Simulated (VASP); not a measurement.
**BiPbIO2: what each functional gives, and what it costs**

Wanted: bands and gap of BiPbIO2 from one functional after another. The levels: LDA, PBEsol, r2SCAN, TB-mBJ, BLYP, AM05, HSE06 and HSE03. LASPH is on for some levels and off for others; the table marks which. The start is a computed cell from the Materials Project.

Method: LDA; plane waves and PAW (Bi_d, Pb_d, I, O), in the first sound run; inputs show where later runs differ, in VASP 6.6.1.

Most raw output is cut from this account.

**1. Set-up**

The structure is tetragonal, space group I4mm (No. 107). Conventional cell: a = 4.073 Å, b = 4.073 Å, c = 13.883 Å, α = 90.00°, β = 90.00°, γ = 90.00°. Nearest to Bi lie 4 O at 2.31 Å and 4 I at 3.63 Å. Nearest to Pb lie 4 O at 2.44 Å and 4 I at 3.69 Å. Nearest to I lie 4 Bi at 3.63 Å and 4 Pb at 3.69 Å. Nearest to O lie 2 Bi at 2.31 Å and 2 Pb at 2.44 Å. Farther neighbours and most contacts between anions are not listed.

As a file:

```xyz
5
Lattice="-2.0367 2.0367 6.9416 2.0367 -2.0367 6.9416 2.0367 2.0367 -6.9416" Properties=species:S:1:pos:R:3 pbc="T T T"
Bi    0.0000    0.0000    4.6401
Pb    0.0000    0.0000    9.1570
I     0.0000    0.0000   13.7909
O     0.0000    2.0367    3.5601
O     2.0367    0.0000    3.5601
```

**2. Bands with LDA**

The mesh alone shows little of the dispersion and can miss band extrema, so KPOINTS_OPT adds a path through the symmetry points after the self-consistent cycle. LDA, the lowest rung, knows the local density alone.

The input, INCAR:

```
SYSTEM = BiPbIO2
PREC = Accurate
ENCUT = 520
EDIFF = 1E-06
NELM = 100
ISMEAR = 0
SIGMA = 0.02
LREAL = .FALSE.
ALGO = Normal
GGA = CA
NBANDS = 39
LORBIT = 11
LWAVE = .FALSE.
LCHARG = .FALSE.
KPAR = 8
```

The input, POSCAR:

```
BiPbIO2
1.0
   -2.0367310000      2.0367310000      6.9416400000
    2.0367310000     -2.0367310000      6.9416400000
    2.0367310000      2.0367310000     -6.9416400000
Bi Pb I O
1 1 1 2
Direct
    0.3342220000      0.3342220000      0.0000000000
    0.6595680000      0.6595680000      0.0000000000
    0.9933470000      0.9933470000      0.0000000000
    0.7564310000      0.2564310000      0.5000000000
    0.2564310000      0.7564310000      0.5000000000
```

The input, KPOINTS:

```
Automatic mesh
0
Gamma
5 5 5
0 0 0
```

The input, KPOINTS_OPT:

```
Line mode
16
Line-mode
Reciprocal
  0.00000000   0.00000000   0.00000000 GAMMA
 -0.50000000   0.50000000   0.00000000 X

 -0.50000000   0.50000000   0.00000000 X
 -0.50000000   0.50000000  -0.04304405 Y

 -0.50000000   0.50000000  -0.04304405 Y
 -0.27152203   0.27152203  -0.27152203 S

 -0.27152203   0.27152203  -0.27152203 S
  0.00000000   0.00000000   0.00000000 GAMMA

  0.00000000   0.00000000   0.00000000 GAMMA
  0.50000000   0.50000000  -0.50000000 Z

  0.50000000   0.50000000  -0.50000000 Z
  0.27152203   0.72847797  -0.72847797 S1

  0.27152203   0.72847797  -0.72847797 S1
  0.00000000   0.50000000  -0.50000000 N

  0.00000000   0.50000000  -0.50000000 N
 -0.25000000   0.75000000  -0.25000000 P

 -0.25000000   0.75000000  -0.25000000 P
  0.04304405   0.95695595  -0.50000000 Y1

  0.04304405   0.95695595  -0.50000000 Y1
  0.50000000   0.50000000  -0.50000000 Z

 -0.50000000   0.50000000   0.00000000 X
 -0.25000000   0.75000000  -0.25000000 P
```

PAW data sets: Bi_d, Pb_d, I and O (PBE family, release 64).

On the command line:

```console
mpirun -np 8 vasp_std
```

Elapsed: 5.8 min, on 8 MPI ranks of AMD EPYC 7R43, shared host; peak memory 3.1 GiB; 46 min of CPU time.

Spin-orbit coupling is off here; with elements this heavy it splits and shifts levels by tenths of an eV or more. The PAW data sets were made with PBE, though LDA sets exist; this is a small mismatch. At this level the cell is under a tension of 5.3 GPa, so at these settings it is away from equilibrium.

Numbers from this step:

| Item | Value |
| --- | --- |
| SCF cycles | 14 |
| electrons | 48 |
| bands | 39 |
| irreducible k-points | 18 |
| symmetry operations | 8 |
| free energy (TOTEN) | -27.87 eV |
| Fermi energy | 4.458 eV |
| pressure | -5.272 GPa |
| metallic | no |
| least gap on mesh and path | 1.652 eV |
| least direct gap on mesh and path | 2.013 eV |
| valence top at k | 0.3477, 0.6523, -0.5 |
| conduction bottom at k | 0, 0, 0 |
| least direct gap at k | 0.4695, 0.5305, -0.5 |

The electronic bands at the labelled points (eV, zero at the valence-band top; v1 is the highest filled band, c1 the lowest empty one):

| point | v4 | v3 | v2 | v1 | c1 | c2 | c3 | c4 |
| --- | --- | --- | --- | --- | --- | --- | --- | --- |
| Γ | -1.54 | -0.50 | -0.49 | -0.49 | 1.65 | 4.35 | 5.04 | 5.04 |
| 0.47 of the way | -1.13 | -1.09 | -0.65 | -0.25 | 2.38 | 3.91 | 4.11 | 4.96 |
| X | -1.68 | -1.22 | -0.93 | -0.65 | 1.95 | 3.62 | 4.10 | 4.24 |
| 0.47 of the way | -1.68 | -1.23 | -0.95 | -0.66 | 1.98 | 3.64 | 4.10 | 4.24 |
| Y | -1.66 | -1.26 | -1.01 | -0.69 | 2.08 | 3.69 | 4.08 | 4.25 |
| 0.53 of the way | -1.39 | -1.14 | -0.92 | -0.70 | 3.36 | 3.87 | 4.31 | 4.67 |
| S | -1.63 | -0.88 | -0.13 | -0.02 | 3.47 | 4.01 | 4.91 | 5.12 |
| 0.47 of the way | -1.12 | -0.77 | -0.37 | -0.22 | 3.06 | 3.70 | 4.33 | 4.90 |
| Γ | -1.54 | -0.50 | -0.49 | -0.49 | 1.65 | 4.35 | 5.04 | 5.04 |
| 0.47 of the way | -1.44 | -0.49 | -0.43 | -0.43 | 1.73 | 4.01 | 4.57 | 4.57 |
| Z | -1.33 | -0.41 | -0.35 | -0.35 | 1.73 | 3.79 | 4.19 | 4.19 |
| 0.53 of the way | -1.73 | -0.73 | -0.20 | -0.07 | 2.65 | 3.91 | 4.59 | 5.19 |
| S1 | -1.63 | -0.88 | -0.13 | -0.02 | 3.47 | 4.01 | 4.91 | 5.12 |
| 0.47 of the way | -1.48 | -0.93 | -0.17 | -0.02 | 3.41 | 4.06 | 4.88 | 5.07 |
| N | -1.30 | -1.03 | -0.19 | -0.02 | 3.38 | 4.08 | 4.87 | 5.04 |
| 0.47 of the way | -1.37 | -1.17 | -0.96 | -0.74 | 3.13 | 3.50 | 4.35 | 4.87 |
| P | -1.96 | -1.22 | -0.97 | -0.65 | 2.56 | 2.56 | 4.12 | 5.39 |
| 0.53 of the way | -1.76 | -1.23 | -0.96 | -0.66 | 2.12 | 3.21 | 4.10 | 4.69 |
| Y1 | -1.66 | -1.26 | -1.01 | -0.69 | 2.08 | 3.69 | 4.08 | 4.25 |
| 0.47 of the way | -1.40 | -1.11 | -1.05 | -0.17 | 2.94 | 4.28 | 4.51 | 5.10 |
| Z | -1.33 | -0.41 | -0.35 | -0.35 | 1.73 | 3.79 | 4.19 | 4.19 |
| jump to X | -1.68 | -1.22 | -0.93 | -0.65 | 1.95 | 3.62 | 4.10 | 4.24 |
| 0.53 of the way | -1.79 | -1.22 | -0.95 | -0.65 | 2.13 | 3.11 | 4.11 | 4.77 |
| P | -1.96 | -1.22 | -0.97 | -0.65 | 2.56 | 2.56 | 4.12 | 5.39 |

Of the projections kept (Bi, Pb, I, O), the largest for each band there; the rest of the weight can lie on other orbitals:

| point | v4 | v3 | v2 | v1 | c1 | c2 | c3 | c4 |
| --- | --- | --- | --- | --- | --- | --- | --- | --- |
| Γ | O 0.88 | O 0.65 | I 0.90 | I 0.90 | Bi 0.60 | Pb 0.50 | Bi 0.59 | Bi 0.59 |
| X | I 0.62 | O 0.96 | I 0.78 | O 0.98 | Bi 0.44 | Bi 0.49 | O 0.42 | O 0.46 |
| Y | I 0.64 | O 0.95 | I 0.79 | O 0.98 | Bi 0.43 | Bi 0.49 | O 0.42 | O 0.45 |
| S | O 0.56 | O 0.51 | O 0.48 | I 0.99 | O 0.45 | Bi 0.53 | Bi 0.69 | Bi 0.29 |
| Γ | O 0.88 | O 0.65 | I 0.90 | I 0.90 | Bi 0.60 | Pb 0.50 | Bi 0.59 | Bi 0.59 |
| Z | I 0.46 | O 0.51 | I 0.93 | I 0.93 | Bi 0.68 | Pb 0.63 | Bi 0.52 | Bi 0.52 |

Force by atom:

| atom | x (eV/Å) | y (eV/Å) | z (eV/Å) | size |
| --- | --- | --- | --- | --- |
| Bi1 | 0.000 | 0.000 | -0.530 | 0.530 |
| Pb2 | 0.000 | 0.000 | 0.571 | 0.571 |
| I3 | 0.000 | 0.000 | -0.090 | 0.090 |
| O4 | 0.000 | 0.000 | 0.024 | 0.024 |
| O5 | 0.000 | 0.000 | 0.024 | 0.024 |

The gap is 1.65 eV, indirect.

**3. Bands with PBEsol**

This step: PBEsol; plane waves and PAW (Bi_d, Pb_d, I, O) (VASP 6.6.1).

PBEsol restores the gradient expansion of exchange and is tuned for the cells of solids.

INCAR: that of step 2 with these lines changed.

```diff
@@ -9,3 +9,3 @@
 ALGO = Normal
-GGA = CA
+GGA = PS
 NBANDS = 39
```

POSCAR is that of step 2.

KPOINTS is that of step 2.

KPOINTS_OPT is that of step 2.

On the command line:

```console
mpirun -np 8 vasp_std
```

Elapsed: 5.9 min, on 8 MPI ranks; peak memory 3.4 GiB; 47 min of CPU time.

The PAW data sets were made with PBE, which is usual practice but a small mismatch for other functionals. At this level the cell is under a tension of 3.3 GPa, so at these settings it is away from equilibrium.

This step gave:

```yaml
free_energy_toten: -26.04 eV
fermi_energy: 4.613 eV
pressure: -3.268 GPa
least_gap_on_mesh_and_path: 1.674 eV
least_direct_gap_on_mesh_and_path: 2.075 eV
```

Electronic bands along the path, in eV, zero at the valence-band top; v1 is the highest filled band, c1 the lowest empty one:

| point | v4 | v3 | v2 | v1 | c1 | c2 | c3 | c4 |
| --- | --- | --- | --- | --- | --- | --- | --- | --- |
| Γ | -1.51 | -0.52 | -0.52 | -0.48 | 1.67 | 4.41 | 5.11 | 5.11 |
| 0.47 of the way | -1.12 | -1.10 | -0.66 | -0.26 | 2.42 | 3.95 | 4.17 | 5.02 |
| X | -1.70 | -1.19 | -0.95 | -0.62 | 1.97 | 3.65 | 4.13 | 4.27 |
| 0.47 of the way | -1.70 | -1.20 | -0.97 | -0.63 | 2.00 | 3.66 | 4.12 | 4.27 |
| Y | -1.68 | -1.24 | -1.04 | -0.66 | 2.11 | 3.72 | 4.10 | 4.28 |
| 0.53 of the way | -1.36 | -1.16 | -0.95 | -0.69 | 3.40 | 3.90 | 4.35 | 4.71 |
| S | -1.62 | -0.89 | -0.13 | -0.06 | 3.50 | 4.05 | 4.96 | 5.17 |
| 0.47 of the way | -1.14 | -0.77 | -0.37 | -0.26 | 3.10 | 3.75 | 4.37 | 4.96 |
| Γ | -1.51 | -0.52 | -0.52 | -0.48 | 1.67 | 4.41 | 5.11 | 5.11 |
| 0.47 of the way | -1.46 | -0.47 | -0.46 | -0.46 | 1.76 | 4.06 | 4.63 | 4.63 |
| Z | -1.34 | -0.41 | -0.39 | -0.39 | 1.78 | 3.83 | 4.25 | 4.25 |
| 0.53 of the way | -1.71 | -0.74 | -0.23 | -0.06 | 2.69 | 3.95 | 4.66 | 5.24 |
| S1 | -1.62 | -0.89 | -0.13 | -0.06 | 3.50 | 4.05 | 4.96 | 5.17 |
| 0.47 of the way | -1.46 | -0.94 | -0.17 | -0.05 | 3.44 | 4.11 | 4.94 | 5.11 |
| N | -1.28 | -1.04 | -0.19 | -0.06 | 3.41 | 4.12 | 4.92 | 5.07 |
| 0.47 of the way | -1.35 | -1.18 | -0.98 | -0.74 | 3.16 | 3.53 | 4.39 | 4.90 |
| P | -1.93 | -1.19 | -1.01 | -0.62 | 2.58 | 2.58 | 4.14 | 5.43 |
| 0.53 of the way | -1.78 | -1.21 | -0.99 | -0.63 | 2.15 | 3.24 | 4.13 | 4.72 |
| Y1 | -1.68 | -1.24 | -1.04 | -0.66 | 2.11 | 3.72 | 4.10 | 4.28 |
| 0.47 of the way | -1.42 | -1.13 | -1.03 | -0.17 | 2.98 | 4.32 | 4.55 | 5.15 |
| Z | -1.34 | -0.41 | -0.39 | -0.39 | 1.78 | 3.83 | 4.25 | 4.25 |
| jump to X | -1.70 | -1.19 | -0.95 | -0.62 | 1.97 | 3.65 | 4.13 | 4.27 |
| 0.53 of the way | -1.81 | -1.19 | -0.98 | -0.62 | 2.16 | 3.14 | 4.13 | 4.81 |
| P | -1.93 | -1.19 | -1.01 | -0.62 | 2.58 | 2.58 | 4.14 | 5.43 |

Of the projections kept (Bi, Pb, I, O), the largest for each band there; the rest of the weight can lie on other orbitals:

| point | v4 | v3 | v2 | v1 | c1 | c2 | c3 | c4 |
| --- | --- | --- | --- | --- | --- | --- | --- | --- |
| Γ | O 0.88 | I 0.90 | I 0.90 | O 0.65 | Bi 0.60 | Pb 0.50 | Bi 0.59 | Bi 0.59 |
| X | I 0.61 | O 0.96 | I 0.77 | O 0.98 | Bi 0.44 | Bi 0.49 | O 0.42 | O 0.45 |
| Y | I 0.63 | O 0.95 | I 0.77 | O 0.98 | Bi 0.43 | Bi 0.49 | O 0.42 | O 0.44 |
| S | O 0.56 | O 0.52 | O 0.49 | I 0.99 | O 0.45 | Bi 0.53 | Bi 0.69 | Bi 0.29 |
| Γ | O 0.88 | I 0.90 | I 0.90 | O 0.65 | Bi 0.60 | Pb 0.50 | Bi 0.59 | Bi 0.59 |
| Z | I 0.49 | O 0.53 | I 0.93 | I 0.93 | Bi 0.68 | Pb 0.64 | Bi 0.52 | Bi 0.52 |

Force by atom:

| atom | x (eV/Å) | y (eV/Å) | z (eV/Å) | size |
| --- | --- | --- | --- | --- |
| Bi1 | 0.000 | 0.000 | -0.334 | 0.334 |
| Pb2 | 0.000 | 0.000 | 0.370 | 0.370 |
| I3 | 0.000 | 0.000 | -0.084 | 0.084 |
| O4 | 0.000 | 0.000 | 0.024 | 0.024 |
| O5 | 0.000 | 0.000 | 0.024 | 0.024 |

The gap is 1.67 eV, indirect. Against LDA that is +0.02 eV; the cost is about the same.

**4. Bands with r2SCAN**

This step: r2SCAN; plane waves and PAW (Bi_d, Pb_d, I, O) (VASP 6.6.1).

r2SCAN adds the kinetic-energy density, costs more than a GGA and is run with LASPH.

INCAR: that of step 3 with these lines changed.

```diff
@@ -9,3 +9,4 @@
 ALGO = Normal
-GGA = PS
+METAGGA = R2SCAN
+LASPH = .TRUE.
 NBANDS = 39
```

POSCAR is that of step 3.

KPOINTS is that of step 3.

KPOINTS_OPT is that of step 3.

On the command line:

```console
mpirun -np 8 vasp_std
```

It took 24 min on 8 MPI ranks; peak memory 4.2 GiB.

Electronic bands along the path, in eV, zero at the valence-band top; v1 is the highest filled band, c1 the lowest empty one:

| point | v4 | v3 | v2 | v1 | c1 | c2 | c3 | c4 |
| --- | --- | --- | --- | --- | --- | --- | --- | --- |
| Γ | -1.60 | -0.55 | -0.55 | -0.45 | 2.11 | 4.89 | 5.61 | 5.61 |
| 0.47 of the way | -1.20 | -1.17 | -0.68 | -0.28 | 2.85 | 4.42 | 4.68 | 5.57 |
| X | -1.77 | -1.26 | -1.02 | -0.73 | 2.43 | 4.13 | 4.64 | 4.73 |
| 0.47 of the way | -1.76 | -1.27 | -1.04 | -0.74 | 2.46 | 4.14 | 4.63 | 4.74 |
| Y | -1.74 | -1.30 | -1.10 | -0.77 | 2.56 | 4.19 | 4.61 | 4.75 |
| 0.53 of the way | -1.43 | -1.22 | -0.99 | -0.70 | 3.84 | 4.37 | 4.85 | 5.20 |
| S | -1.66 | -0.95 | -0.14 | -0.10 | 4.02 | 4.50 | 5.45 | 5.67 |
| 0.47 of the way | -1.22 | -0.80 | -0.39 | -0.30 | 3.50 | 4.30 | 4.90 | 5.45 |
| Γ | -1.60 | -0.55 | -0.55 | -0.45 | 2.11 | 4.89 | 5.61 | 5.61 |
| 0.47 of the way | -1.48 | -0.50 | -0.50 | -0.45 | 2.19 | 4.55 | 5.12 | 5.12 |
| Z | -1.35 | -0.43 | -0.43 | -0.40 | 2.22 | 4.35 | 4.73 | 4.73 |
| 0.53 of the way | -1.78 | -0.79 | -0.27 | -0.07 | 3.09 | 4.49 | 5.15 | 5.76 |
| S1 | -1.66 | -0.95 | -0.14 | -0.10 | 4.02 | 4.50 | 5.45 | 5.67 |
| 0.47 of the way | -1.50 | -1.01 | -0.18 | -0.10 | 3.96 | 4.55 | 5.42 | 5.62 |
| N | -1.31 | -1.12 | -0.20 | -0.10 | 3.93 | 4.57 | 5.41 | 5.58 |
| 0.47 of the way | -1.42 | -1.23 | -1.04 | -0.77 | 3.62 | 4.00 | 4.87 | 5.41 |
| P | -1.96 | -1.26 | -1.07 | -0.73 | 3.03 | 3.03 | 4.65 | 5.94 |
| 0.53 of the way | -1.84 | -1.27 | -1.06 | -0.74 | 2.61 | 3.70 | 4.63 | 5.21 |
| Y1 | -1.74 | -1.30 | -1.10 | -0.77 | 2.56 | 4.19 | 4.61 | 4.75 |
| 0.47 of the way | -1.46 | -1.16 | -1.13 | -0.18 | 3.41 | 4.79 | 5.07 | 5.69 |
| Z | -1.35 | -0.43 | -0.43 | -0.40 | 2.22 | 4.35 | 4.73 | 4.73 |
| jump to X | -1.77 | -1.26 | -1.02 | -0.73 | 2.43 | 4.13 | 4.64 | 4.73 |
| 0.53 of the way | -1.87 | -1.26 | -1.05 | -0.73 | 2.62 | 3.60 | 4.64 | 5.30 |
| P | -1.96 | -1.26 | -1.07 | -0.73 | 3.03 | 3.03 | 4.65 | 5.94 |

Of the projections kept (Bi, Pb, I, O), the largest for each band there; the rest of the weight can lie on other orbitals:

| point | v4 | v3 | v2 | v1 | c1 | c2 | c3 | c4 |
| --- | --- | --- | --- | --- | --- | --- | --- | --- |
| Γ | O 0.89 | I 0.92 | I 0.92 | O 0.62 | Bi 0.64 | Pb 0.54 | Bi 0.61 | Bi 0.61 |
| X | I 0.63 | O 0.96 | I 0.76 | O 0.98 | Bi 0.45 | Bi 0.51 | O 0.40 | Pb 0.42 |
| Y | I 0.64 | O 0.95 | I 0.77 | O 0.98 | Bi 0.44 | Bi 0.52 | O 0.40 | Pb 0.44 |
| S | O 0.55 | O 0.52 | O 0.47 | I 0.99 | O 0.42 | Bi 0.56 | Bi 0.70 | Bi 0.30 |
| Γ | O 0.89 | I 0.92 | I 0.92 | O 0.62 | Bi 0.64 | Pb 0.54 | Bi 0.61 | Bi 0.61 |
| Z | I 0.49 | I 0.93 | I 0.93 | O 0.51 | Bi 0.73 | Pb 0.69 | Bi 0.53 | Bi 0.53 |

The gap is 2.11 eV, indirect. Against LDA that is +0.45 eV; this run took 4.1 times the core time.

**5. Bands with TB-mBJ**

This step: TB-mBJ; plane waves and PAW (Bi_d, Pb_d, I, O) (VASP 6.6.1).

TB-mBJ is a local potential fitted to gaps: it costs far less than a hybrid but gives no energy.

INCAR: that of step 4 with these lines changed.

```diff
@@ -4,3 +4,3 @@
 EDIFF = 1E-06
-NELM = 100
+NELM = 150
 ISMEAR = 0
@@ -9,3 +9,3 @@
 ALGO = Normal
-METAGGA = R2SCAN
+METAGGA = MBJ
 LASPH = .TRUE.
```

POSCAR is that of step 4.

KPOINTS is that of step 4.

KPOINTS_OPT is that of step 4.

On the command line:

```console
mpirun -np 8 vasp_std
```

Elapsed: 22 min, on 8 MPI ranks; peak memory 3.7 GiB.

This functional is a potential without an energy, so its energies, forces and stress mean nothing and are not read.

The electronic bands at the labelled points (eV, zero at the valence-band top; v1 is the highest filled band, c1 the lowest empty one):

| point | v4 | v3 | v2 | v1 | c1 | c2 | c3 | c4 |
| --- | --- | --- | --- | --- | --- | --- | --- | --- |
| Γ | -1.60 | -0.63 | -0.63 | -0.29 | 2.54 | 5.29 | 5.83 | 5.84 |
| 0.47 of the way | -1.28 | -1.22 | -0.66 | -0.29 | 3.28 | 4.67 | 4.99 | 5.92 |
| X | -1.76 | -1.29 | -1.06 | -0.88 | 2.84 | 4.38 | 4.90 | 4.96 |
| 0.47 of the way | -1.73 | -1.30 | -1.07 | -0.89 | 2.86 | 4.39 | 4.90 | 4.96 |
| Y | -1.67 | -1.33 | -1.12 | -0.91 | 2.95 | 4.43 | 4.88 | 4.98 |
| 0.53 of the way | -1.40 | -1.26 | -1.06 | -0.62 | 4.16 | 4.60 | 5.10 | 5.41 |
| S | -1.58 | -0.98 | -0.25 | -0.13 | 4.33 | 4.74 | 5.62 | 5.88 |
| 0.47 of the way | -1.28 | -0.78 | -0.41 | -0.37 | 3.84 | 4.65 | 5.26 | 5.65 |
| Γ | -1.60 | -0.63 | -0.63 | -0.29 | 2.54 | 5.29 | 5.83 | 5.84 |
| 0.47 of the way | -1.46 | -0.59 | -0.59 | -0.32 | 2.63 | 5.04 | 5.38 | 5.39 |
| Z | -1.29 | -0.54 | -0.54 | -0.36 | 2.71 | 4.85 | 5.03 | 5.04 |
| 0.53 of the way | -1.76 | -0.80 | -0.40 | -0.05 | 3.46 | 4.81 | 5.41 | 6.03 |
| S1 | -1.58 | -0.98 | -0.25 | -0.13 | 4.33 | 4.74 | 5.62 | 5.88 |
| 0.47 of the way | -1.44 | -1.03 | -0.25 | -0.16 | 4.27 | 4.80 | 5.59 | 5.83 |
| N | -1.26 | -1.14 | -0.25 | -0.18 | 4.24 | 4.83 | 5.58 | 5.79 |
| 0.47 of the way | -1.42 | -1.25 | -1.10 | -0.71 | 3.96 | 4.29 | 5.08 | 5.62 |
| P | -1.70 | -1.29 | -1.10 | -0.88 | 3.37 | 3.37 | 4.91 | 6.13 |
| 0.53 of the way | -1.71 | -1.30 | -1.09 | -0.89 | 2.98 | 3.98 | 4.90 | 5.42 |
| Y1 | -1.68 | -1.33 | -1.12 | -0.91 | 2.95 | 4.44 | 4.88 | 4.98 |
| 0.47 of the way | -1.46 | -1.22 | -1.10 | -0.17 | 3.77 | 4.98 | 5.39 | 5.91 |
| Z | -1.29 | -0.54 | -0.54 | -0.36 | 2.71 | 4.85 | 5.03 | 5.04 |
| jump to X | -1.76 | -1.29 | -1.06 | -0.88 | 2.84 | 4.38 | 4.90 | 4.96 |
| 0.53 of the way | -1.73 | -1.29 | -1.08 | -0.88 | 3.00 | 3.88 | 4.91 | 5.50 |
| P | -1.70 | -1.29 | -1.10 | -0.88 | 3.37 | 3.37 | 4.91 | 6.13 |

Of the projections kept (Bi, Pb, I, O), the largest for each band there; the rest of the weight can lie on other orbitals:

| point | v4 | v3 | v2 | v1 | c1 | c2 | c3 | c4 |
| --- | --- | --- | --- | --- | --- | --- | --- | --- |
| Γ | I 0.67 | I 0.94 | I 0.94 | O 0.58 | Bi 0.69 | Pb 0.56 | Bi 0.66 | Bi 0.66 |
| X | Pb 0.42 | O 0.96 | I 0.69 | O 0.98 | Bi 0.47 | Bi 0.58 | O 0.38 | Pb 0.53 |
| Y | I 0.40 | O 0.95 | I 0.69 | O 0.98 | Bi 0.46 | Bi 0.58 | Bi 0.38 | Pb 0.55 |
| S | O 0.50 | O 0.53 | I 0.99 | O 0.46 | O 0.36 | Bi 0.58 | Bi 0.71 | Pb 0.31 |
| Γ | I 0.67 | I 0.94 | I 0.94 | O 0.58 | Bi 0.69 | Pb 0.56 | Bi 0.66 | Bi 0.66 |
| Z | I 0.55 | I 0.95 | I 0.95 | O 0.54 | Bi 0.77 | Pb 0.70 | Bi 0.55 | Bi 0.55 |

The gap is 2.54 eV, indirect. Against LDA that is +0.89 eV; this run took 3.9 times the core time.

(Continued in part 2 of 2.)

[Lines on the potential files, build, host, timing and source positions are cut from VASP's logs without a mark.]

[Logs are printed without paths, hosts, clocks, repeated set-up lines and the standing remarks that a program may print on its own settings, such as how far it seeks lower states.]

[Hosts, paths, dates, database ids (printed as entryN), source tags and the programs' standing remarks are cut or masked in the printed files.]

[A measured line is paired with the nearest computed mode of its activity, which favours agreement.]

[In band tables of VASP the shares of atoms and orbitals are scaled to a sum of 1 inside the atoms' spheres.]
